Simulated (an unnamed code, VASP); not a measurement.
# AlCo: VASP beside the unnamed code, part 2 of 2

Aim: how closely do two programs agree when they are given the same cell, functional and k mesh? The cell is taken from a series of runs on this material, whose earlier steps may have relaxed, scaled, displaced or heated it; both programs get it as it stands.

VASP 6.6.1 and the unnamed code.

So far: Set-up; VASP: zone-centre phonons, PBEsol.

**3. The unnamed code: zone-centre phonons, PBEsol**

Level of this step: the unnamed code beside VASP: Kohn-Sham DFT, plane waves, PBEsol (unnamed code).

The unnamed code runs on its PAW soft_1 files.

The same cell, functional, mesh and smearing now go to the unnamed code, which takes its cutoff from its data sets.

File input.yaml:

```yaml
crystal:
  lattice:
    - [2.8621820431, 0.0446931522, 0.0]
    - [0.0446931522, 2.8621820431, 0.0]
    - [0.0, 0.0, 2.7936221982]
  atoms:
    - { symbol: Al, position: [0.0, 0.0, 0.0] }
    - { symbol: Co, position: [0.5, 0.5, 0.5] }
kpoints:
  mp_grid: { grid: [16, 16, 16] }
hamiltonian:
  xc: pbesol
  pseudopotentials: { kind: paw, paw: { folder: soft_1 }, xc_functional: pbe }
scf:
  occupations: { method: methfessel_paxton, width: 0.2 }
output:
  eigenvalues: true
phonons:
  method: dfpt
```

The run is started by

```sh
$ dft run input.yaml --threads 4 --pin off --max-ram 10240MiB --backend cpu --events-out ev --progress --plain --runs-dir out
```

Numbers of over 12 decimals in the logs are rounded to 6 here.

Log:

```text
zone centre: on kpoints.mp_grid the ground state, and the responses unless they are solved on pairs of k-points, stand on 1170 of the mesh's 4096 k-points, reduced under 4 symmetry operations, with k and −k counted as one. Each operation leaves every solved displacement unchanged or reverses it
Engine: dft, aarch64-unknown-linux-gnu
Pseudopotentials: kind: paw
Pseudopotential: Al, paw, valence charge 3, recommended cutoff 420 eV (normal), soft_1/Al.paw
Pseudopotential: Co, paw, valence charge 17, recommended cutoff 420 eV (normal), soft_1/Co.paw
Functional definition: PBEsol
  exchange = pbesol_x
  correlation = pbesol_c
Crystal: 2 atoms, lattice volume = 22.880 Å³
Basis set: ecut = 420 eV, 461 PW (Γ), exchange–correlation on 40×40×40 points (8 copies of the dense FFT grid, shifted against one another)
Bands: 14, of which v1, the nominal top of the filled ones, is band 10 counted from 1 (9 counted from 0)
Symmetry: 8 space group operations
k-points: 1170 of 4096 (irreducible under 4 space group operations)
Non-local potential: Al, projectors of the file, l = 0: 2, l = 1: 2, l = 2: 1
Non-local potential: Co, projectors of the file, l = 0: 3, l = 1: 2, l = 2: 3, l = 3: 1
PAW form: soft (Blöchl's): semilocal exchange-correlation on the pseudo side does not see the compensation charge
PAW frozen core: Al, regenerated for the run's functional, and the local potential with it (the file was generated under x = pbe(κ = 0.804, μ = 0.219515), c = pbe(β = 0.066725))
PAW frozen core: Co, regenerated for the run's functional, and the local potential with it (the file was generated under x = pbe(κ = 0.804, μ = 0.219515), c = pbe(β = 0.066725))
PAW one-centre angular grid: Al, 110 points (default); XC on 64 Gauss nodes
PAW one-centre angular grid: Co, 590 points (default); XC on 64 Gauss nodes
Initial density: superposition of atomic densities (chi_scale 0.1, normalization cell, long waves kept (reshape's long-wave potential 0.00 eV rms))
Initial wavefunctions: pseudopotential atomic-orbital guess
Functional: x = pbesol(κ = 0.804, μ = 0.123457), c = pbesol(β = 0.046)
SCF iter   1: F=—  HF=-5618.983308 eV  |F-HF|=—  |Δ(HF+E_count)|=         —  Δρ=7.34e-2  dr2=1.06e0  ethr=3.10e-3  ⟨swp⟩=4.0  Hψ=74250  notcnv=0
preconditioner: auto → none  [metal: Δε(μ)=0.002 eV  Ē_g=8.571 eV  σ=0.200 eV  W_gap=0.01  n_scr=6 (ndim 8)  ℏωp=26.9 eV  f_vac=0.000  D(μ)=0.97/eV (n_scr^D=6)  sad-step TF]
SCF iter   2: F=—  HF=-5618.970148 eV  |F-HF|=—  |Δ(HF+E_count)|=   1.32e-2  S|Δr|=    0.00e0  Δρ=7.83e-2  dr2=1.23e0  ethr=3.10e-3  ⟨swp⟩=1.0  Hψ=25740  notcnv=0
SCF iter   3: F=—  HF=-5618.765949 eV  |F-HF|=—  |Δ(HF+E_count)|=   2.04e-1  S|Δr|=    0.00e0  Δρ=1.29e-2  dr2=3.34e-2  ethr=3.10e-3  ⟨swp⟩=2.3  Hψ=23385  notcnv=0
SCF iter   4: F=—  HF=-5618.758650 eV  |F-HF|=—  |Δ(HF+E_count)|=   7.30e-3  S|Δr|=    0.00e0  Δρ=7.20e-4  dr2=4.92e-5  ethr=1.67e-4  ⟨swp⟩=1.2  Hψ=25832  notcnv=0  defer=16
SCF iter   5: F=—  HF=-5618.758671 eV  |F-HF|=—  |Δ(HF+E_count)|=   2.03e-5  S|Δr|=    0.00e0  Δρ=3.60e-4  dr2=1.73e-5  ethr=2.46e-7  ⟨swp⟩=2.0  Hψ=28183  notcnv=0  defer=16
SCF iter   6: F=—  HF=-5618.758669 eV  |F-HF|=—  |Δ(HF+E_count)|=   1.67e-6  S|Δr|=    0.00e0  Δρ=1.28e-5  dr2=1.90e-8  ethr=8.66e-8  ⟨swp⟩=2.5  Hψ=21520  notcnv=0  defer=16
SCF iter   7: F=—  HF=-5618.758661 eV  |F-HF|=—  |Δ(HF+E_count)|=   8.07e-6  S|Δr|=    0.00e0  Δρ=4.73e-6  dr2=2.62e-9  ethr=9.48e-11  ⟨swp⟩=2.2  Hψ=27577  notcnv=0  defer=16
SCF iter   8: F=—  HF=-5618.758661 eV  |F-HF|=—  |Δ(HF+E_count)|=  8.59e-10  S|Δr|=    0.00e0  Δρ=5.27e-7  dr2=3.72e-11  ethr=1.31e-11  ⟨swp⟩=1.2  Hψ=17205  notcnv=0  defer=16
SCF iter   9: F=-5618.758661 eV  HF=-5618.758661 eV  |F-HF|=9.09e-13  |Δ(HF+E_count)|=  9.09e-12  S|Δr|=    0.00e0  Δρ=6.89e-8  dr2=8.30e-13  ethr=1.00e-12  ⟨swp⟩=5.1  Hψ=66461  notcnv=0
SCF 1 converged in 9 iterations: F = -5618.758661 eV  dr2 = 8.30e-13
  greatest PAW one-centre occupation: 1.001 electrons in one spin orbital (limit 2), on the Co atom at site 1 (counted from 0), in its partial waves of l = 1
DFPT response loops at Γ: preconditioner auto → Kerker (q_TF=auto, 2.668 Å⁻¹) (partly filled bands, converged f_vac=0.000); β = 1.00, the filter's whole step (`scf.mixing.beta` (0.50) is not read by the response loops under this deck's `scf.mixing.preconditioner`; to damp them name `kerker` or `kerker_dos`, under which they read `scf.mixing.beta`, and type it under 1.00, their step now; both keys bind the ground state too); Broyden in place of MSR1
SCF converged after 9 iterations
Stability not checked: this state was not tested for a lower state beside it, because cold or Methfessel-Paxton smearing, or corrected tetrahedra, fill the levels in a way that the test cannot read (fill_not_monotonic; see scf.lower_state_search)
Free energy (F): -5618.758661 eV
Harris-Foulkes:  -5618.758661 eV  (|F-HF|=9.09e-13)
Internal energy: -5618.759189 eV  (E = F + TS)
E sigma→0 (E₀):  -5618.758793 eV
Entropy (-TS):   0.000528 eV (0.264 meV/atom)
Fermi energy:    14.532890 eV
Step filling:    the computed levels leave a gap of 0.0006 eV = 0.0 smearing widths at the electron count; against every level under it full and every level over it empty, smearing changes F+E_penalty+E_count by +0.388 meV and its σ→0 estimate by +0.256 meV
--- Per-component energies (eV) ---
  E_band       = -281.782957
  E_kinetic    = 322.502355
  E_local      = -3479.140131  (includes V_loc(G=0)·N_el)
  E_nonlocal   = 450.056795
  E_hartree    = 1571.037447
  E_xc         = -131.433320
  E_vxc        = -150.826469  (∫ρ·V_xc dr)
  E_paw        = -2000.524181  (= ΣΔE_a)
  E_vpaw       = -566.450445  (= ΣTr[D̂ρ^β])
  E_aug_tail   = -0.000025  (compensation charges beyond the density's cutoff)
  E_ewald      = -2351.465689
  E_core_change = 0.207559  (= ΣΔE_core)
  E_smearing   = 0.000528  (= −TS)
  E_closure    = -0.000000  (closes the sum)
  Σ components = -5618.758661   (vs F -5618.758661, Δ=0.00e0)
--- Band table (eV; the first three rows and the last of 1170) ---
  k-point 0: bands = [... 6 lower, 11.5101, 13.6447, 13.7027, 13.7929, 20.1585, 20.3439, 21.1376, 23.2331]
  k-point 1: bands = [... 6 lower, 11.5093, 13.6498, 13.6547, 13.7480, 20.2706, 20.2882, 20.4512, 23.2249]
  k-point 2: bands = [... 6 lower, 11.5621, 13.5240, 13.6252, 13.6642, 18.8675, 20.5942, 20.7623, 23.2003]
  k-point 1169: bands = [... 6 lower, 10.5984, 14.2802, 14.3742, 16.6261, 16.8829, 17.0787, 18.8363, 19.7701]
--- Phonons (Γ-DFPT): 4 representative perturbations + reference, on 1170 of 4096 k-points (Σ response iterations 12) ---
  k mesh reduced under 4 symmetry operations, with k and −k counted as one. Each operation leaves every solved displacement unchanged or reverses it
  ASR residual: 8.657e-6 → 0.000e0 eV/Å²; symmetrization residual: 1.854e-6 eV/Å²
  ASR residual per site (eV/Å²): 7.80e-6 8.66e-6
  Γ frequencies (cm⁻¹): 0.00 0.00 0.00 305.46 329.74 351.68
  non-analytic LO–TO correction: not included (Born effective charges unavailable; polar crystals: no LO–TO splitting at Γ)
```

It took 36 s on 4 threads of Arm Neoverse V1, shared host; peak memory 1.3 GiB.

In the SCF lines HF is the Harris–Foulkes energy and dr2 the Hartree energy of the density residual, in eV; the loop may stop once dr2 is under the threshold and the program's other checks hold. Hψ counts applications of the Hamiltonian.

**4. Differences**

Known differences besides the potentials themselves: the data sets hold 20 valence electrons in the unnamed code (on its PAW soft_1 files) and 12 in VASP; the cutoff is 420 eV in the unnamed code and 600 eV in VASP; the unnamed code makes its cores anew for this functional, VASP keeps those of its PBE data sets. Total energies have different zeros and are not compared.

Compared:

```tsv
quantity	unnamed code	VASP	difference
optical mode 1 (cm⁻¹)	305.5	306.6	-0.38 %
optical mode 2 (cm⁻¹)	329.7	330.9	-0.34 %
optical mode 3 (cm⁻¹)	351.7	353.1	-0.41 %
```

Modes are paired by rising frequency, not by their patterns, so a pair may set unlike modes beside each other; they are those without the splitting of longitudinal modes.

**5. Outcome**

| Property | Result |
| --- | --- |
| r.m.s. difference of the optical zone-centre modes, each program's sorted by frequency (zone-centre phonons, PBEsol) | 1.3 cm⁻¹ |

The r.m.s. difference of the optical zone-centre modes, each program's sorted by frequency is 1.3 cm⁻¹ (zone-centre phonons, PBEsol). The data sets hold unlike numbers of valence electrons (20 in the unnamed code and 12 in VASP), so part of the differences may come from the potentials. How closely two codes agree says nothing of how well the functional describes the real material.

[Lines on the potential files, build, host, timing and source positions are cut from VASP's logs without a mark.]

[Logs are printed without paths, hosts, clocks, repeated set-up lines and the standing remarks that a program may print on its own settings, such as how far it seeks lower states.]

[Hosts, paths, dates, database ids (printed as entryN), source tags and the programs' standing remarks are cut or masked in the printed files.]

[VASP runs that did not converge can be left out without a line of their own.]
